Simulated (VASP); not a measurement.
# Ta2Co (I4/mcm) in VASP: single point with PBEsol

Aim: the single point of Ta2Co with PBEsol.

Everything below comes from runs of VASP 6.6.1. Logs are shortened: lines on timing, memory, paths and dates and some standing lists are left out, and cuts for length are marked.

**1. The cell of the first run**

The structure is tetragonal, space group I4/mcm (No. 140). The conventional cell has a = 6.059 Å, b = 6.059 Å, c = 4.922 Å, α = 90.00°, β = 90.00°, γ = 90.00°. Within 3.4 Å of Ta (site symmetry m2m) lie 4 Co at 2.59 Å and 11 Ta at 2.76 to 3.22 Å. Co (site symmetry 422) has 2 Co at 2.46 Å and 8 Ta at 2.59 Å within 3.2 Å.

**2. Single point, PBEsol**

INCAR reads:

```
SYSTEM = Ta2Co
PREC = Accurate
ENCUT = 520
EDIFF = 1E-6
ISMEAR = 0
SIGMA = 0.1
LREAL = .FALSE.
LASPH = .TRUE.
NELM = 80
ALGO = Fast
ISIF = 2
LWAVE = .FALSE.
LCHARG = .FALSE.
GGA = PS
NBANDS = 40
```

KPOINTS reads:

```
Automatic mesh
0
G
  10 10 10
  0 0 0
```

POSCAR reads:

```
Ta2Co
1.0
   -3.0295775052      3.0295775052      2.4608591636
    3.0295775052     -3.0295775052      2.4608591636
    3.0295775052      3.0295775052     -2.4608591636
Ta Co
4 2
Direct
    0.1609623557      0.6609623557      0.8219247113
    0.6609623557      0.8390376443      0.5000000000
    0.3390376443      0.1609623557      0.5000000000
    0.8390376443      0.3390376443      0.1780752887
    0.7500000000      0.7500000000      0.0000000000
    0.2500000000      0.2500000000      0.0000000000
```

Potentials or basis: VASP PAW PBE potentials, release 64 (Ta_pv, Co).

Started as:

```
cat potpaw_PBE.64/Ta_pv/POTCAR potpaw_PBE.64/Co/POTCAR > POTCAR
mpirun -np 1 vasp_std > vasp.out
```

OUTCAR:

```text
SYSTEM = Ta2Co
   PREC = Accurate
   ENCUT = 520
   EDIFF = 1E-6
   ISMEAR = 0
   LREAL = .FALSE.
   LASPH = .TRUE.
   NELM = 80
   ISIF = 2
   GGA = PS

 ion  position               nearest neighbor table
   1  0.161  0.661  0.822-   5 2.59   6 2.59   5 2.59   6 2.59   4 2.76   4 2.90   4 2.90   2 3.14
                             3 3.14   2 3.14   3 3.14   3 3.22   2 3.22   2 3.22   3 3.22
   2  0.661  0.839  0.500-   5 2.59   5 2.59   6 2.59   6 2.59   3 2.76   3 2.90   3 2.90   4 3.14
                             1 3.14   1 3.14   4 3.14   4 3.22   1 3.22   1 3.22   4 3.22
   3  0.339  0.161  0.500-   6 2.59   6 2.59   5 2.59   5 2.59   2 2.76   2 2.90   2 2.90   4 3.14
                             1 3.14   1 3.14   4 3.14   1 3.22   4 3.22   4 3.22   1 3.22
   4  0.839  0.339  0.178-   5 2.59   6 2.59   5 2.59   6 2.59   1 2.76   1 2.90   1 2.90   2 3.14
                             3 3.14   3 3.14   2 3.14   3 3.22   2 3.22   3 3.22   2 3.22
   5  0.750  0.750  0.000-   6 2.46   6 2.46   2 2.59   2 2.59   3 2.59   3 2.59   1 2.59   4 2.59
                             4 2.59   1 2.59
   6  0.250  0.250  0.000-   5 2.46   5 2.46   3 2.59   3 2.59   2 2.59   2 2.59   4 2.59   1 2.59
                             4 2.59   1 2.59

  LATTYP: Found a body centered tetragonal cell.
 ALAT       =     6.0591550104
 C/A-ratio  =     0.8122780023

  Lattice vectors:

 A1 = (  -3.0295775052,   3.0295775052,   2.4608591636)
 A2 = (   3.0295775052,  -3.0295775052,   2.4608591636)
 A3 = (   3.0295775052,   3.0295775052,  -2.4608591636)

Analysis of symmetry for initial positions (statically):
=====================================================================
 Subroutine PRICEL returns:
 Original cell was already a primitive cell.

 Routine SETGRP: Setting up the symmetry group for a
 body centered tetragonal supercell.

 Subroutine GETGRP returns: Found 16 space group operations
 (whereof  8 operations were pure point group operations)
 out of a pool of 16 trial point group operations.

The static configuration has the point symmetry C_4h.
 The point group associated with its full space group is D_4h.

Analysis of symmetry for dynamics (positions and initial velocities):
=====================================================================
 Subroutine PRICEL returns:
 Original cell was already a primitive cell.

 Routine SETGRP: Setting up the symmetry group for a
 body centered tetragonal supercell.

 Subroutine GETGRP returns: Found 16 space group operations
 (whereof  8 operations were pure point group operations)
[... 110 lines left out ...]
   NELM   =     80;   NELMIN=  2; NELMDL= -5     # of ELM steps
   EDIFF  = 0.1E-05   stopping-criterion for ELM
   LREAL  =      F    real-space projection
   EDIFFG = 0.1E-04   stopping-criterion for IOM
   NSW    =      0    number of steps for IOM
   IBRION =     -1    ionic relax: 0-MD 1-quasi-New 2-CG
   NFREE  =      0    steps in history (QN), initial steepest desc. (CG)
   ISIF   =      2    stress and relaxation
   ISYM   =      2    0-nonsym 1-usesym 2-fastsym
   POTIM  = 0.5000    time-step for ionic-motion
   TEBEG  =    0.0;   TEEND  =   0.0 temperature during run
   PSTRESS=    0.0 pullay stress
   NELECT =      62.0000    total number of electrons
   NUPDOWN=      -1.0000    fix difference up-down
   EMIN   =  10.00;   EMAX   =-10.00  energy-range for DOS
   EFERMI =   0.00;   METHOD = LEGACY
   ISMEAR =     0;   SIGMA  =   0.10  broadening in eV -4-tet -1-fermi 0-gaus
   EFERMI_NEDOS =   21; number of points for ismear=-14 and -15
   IALGO  =     68    algorithm
   IMIX   =      4    mixing-type and parameters
     AMIX     =   0.40;   BMIX     =  1.00
     AMIX_MAG =   1.60;   BMIX_MAG =  1.00
  volume/ion in A,a.u.               =      15.06       101.61
  Fermi-wavevector in a.u.,A,eV,Ry     =   1.444004  2.728772 28.370159  2.085148
  Thomas-Fermi vector in A             =   2.562348
   LORBIT       =      0    0 simple, 1 ext, 2 COOP (PROOUT), +10 PAW based schemes
   GGA     = PS    functional components
   LHFCALC =     F    Hartree Fock is set to
   AEXX    =    0.0000 exact exchange contribution
   IVDW    =     0    specifies the selected vdW correction
   LEPSILON=     F    determine dielectric tensor
   LRPA    =     F    only Hartree local field effects (RPA)
 non-spin polarized calculation
 RMM-DIIS sequential band-by-band and
 Gauss-broadening in eV      SIGMA  =   0.10
  energy-cutoff  :      520.00
  volume of cell :       90.35
 maximum number of plane-waves:      2452
 NGX is ok and might be reduce to    40
   NGX = 19   NGY = 19   NGZ = 19

 number of electron      61.9999994 magnetization

 Free energy of the ion-electron system (eV)
  ---------------------------------------------------
  ext. energy  EPLUGINS =         0.00000000
  ---------------------------------------------------
  free energy    TOTEN  =       -67.31791777 eV

  energy without entropy =      -67.29591908  energy(sigma->0) =      -67.30691842

 E-fermi :   6.9982     XC(G=0): -13.1254

 val. band max:        6.9951822233   @ k =   0.3000   0.1000   0.0000
 cond. band min:       7.0080381189   @ k =   0.2000   0.2000   0.2000
 fundamental gap:      0.0128558955
 Fermi energy:         6.9981933484

 k-point     1 :       0.0000    0.0000    0.0000
  band No.  band energies     occupation
      1     -27.3348      2.00000
      2     -27.2536      2.00000
      3     -27.1533      2.00000
      4     -27.1533      2.00000
      5     -27.0736      2.00000
      6     -27.0736      2.00000
[... 1021 lines left out ...]
     39      10.4722      0.00000
     40      10.7890      0.00000

 [... further k-points ...]
[... 5 lines left out ...]
  --------------------------------------------------------------------------------------
  -------------------------------------------------------------------------------------
  Total       -0.0298350     -0.0298350     -0.0743188      0.0000000     -0.0000000      0.0000000
  in kB       -0.5290852     -0.5290852     -1.3179491      0.0000000     -0.0000000      0.0000000
  external PRESSURE =      -0.7920398 kB  Pullay stress =       0.0000000 kB

 VOLUME and BASIS-vectors are now :
 -----------------------------------------------------------------------------
  energy-cutoff  :      520.00
  volume of cell :       90.35
      direct lattice vectors                 reciprocal lattice vectors
    -3.029577505  3.029577505  2.460859164     0.000000000  0.165039514  0.203181071
     3.029577505 -3.029577505  2.460859164     0.165039514  0.000000000  0.203181071
     3.029577505  3.029577505 -2.460859164     0.165039514  0.165039514  0.000000000

 POSITION                                       TOTAL-FORCE (eV/Angst)
 -----------------------------------------------------------------------------------
      4.00487      0.97530      0.00000         0.003485      0.003485      0.000000
      2.05428      0.97530      2.46086        -0.003485      0.003485     -0.000000
      0.97530      2.05428      0.00000         0.003485     -0.003485      0.000000
     -0.97530      2.05428      2.46086        -0.003485     -0.003485     -0.000000
      0.00000      0.00000      3.69129         0.000000      0.000000      0.000000
      0.00000      0.00000      1.23043         0.000000      0.000000      0.000000
 -----------------------------------------------------------------------------------
    total drift:                               -0.000000     -0.000000      0.000000

  FREE ENERGIE OF THE ION-ELECTRON SYSTEM (eV)
  ---------------------------------------------------
  free  energy   TOTEN  =       -67.3179177671 eV

  energy  without entropy=      -67.2959190751  energy(sigma->0) =      -67.30691842
```

stdout:

```text
POSCAR found type information on POSCAR TaCo
 POSCAR found :  2 types and       6 ions
 scaLAPACK will be used
 -----------------------------------------------------------------------------
|                                                                             |
|                                                                             |
|     You enforced a specific xc type in the INCAR file but a different       |
|     I HOPE YOU KNOW WHAT YOU ARE DOING!                                     |
|                                                                             |
 -----------------------------------------------------------------------------

 LDA part: xc-table for (Slater+PW92), standard interpolation
 POSCAR, INCAR and KPOINTS ok, starting setup
 FFT: planning ... GRIDC
 FFT: planning ... GRID_SOFT
 FFT: planning ... GRID
 WAVECAR not read
 entering main loop
```

Wall time 6.8 min (1 thread of Intel Xeon Platinum 8559C (Emerald Rapids), shared host); peak memory 0.45 GiB.

What came out:

```yaml
Free_energy: -67.3179 eV
Pressure: -0.1 GPa
Largest_force: 0.005 eV/Å
Band_gap_on_the_k_mesh: zero (bands 31 and 32 overlap by 0.87 eV)
```

Forces in eV/Å, atoms in the order of the input:
```
Ta   0.003  0.003  0.000
Ta  -0.003  0.003  0.000
Ta   0.003 -0.003  0.000
Ta  -0.003 -0.003  0.000
Co   0.000  0.000  0.000
Co   0.000  0.000  0.000
```

Caveat: the PAW data sets were made with another functional, which shifts forces and pressure a little; spin-orbit coupling is left out, which moves the levels of the heavy elements; the run has no spin polarisation. Spin polarisation is off, so any magnetic state and its effect on volume and gap are missing.
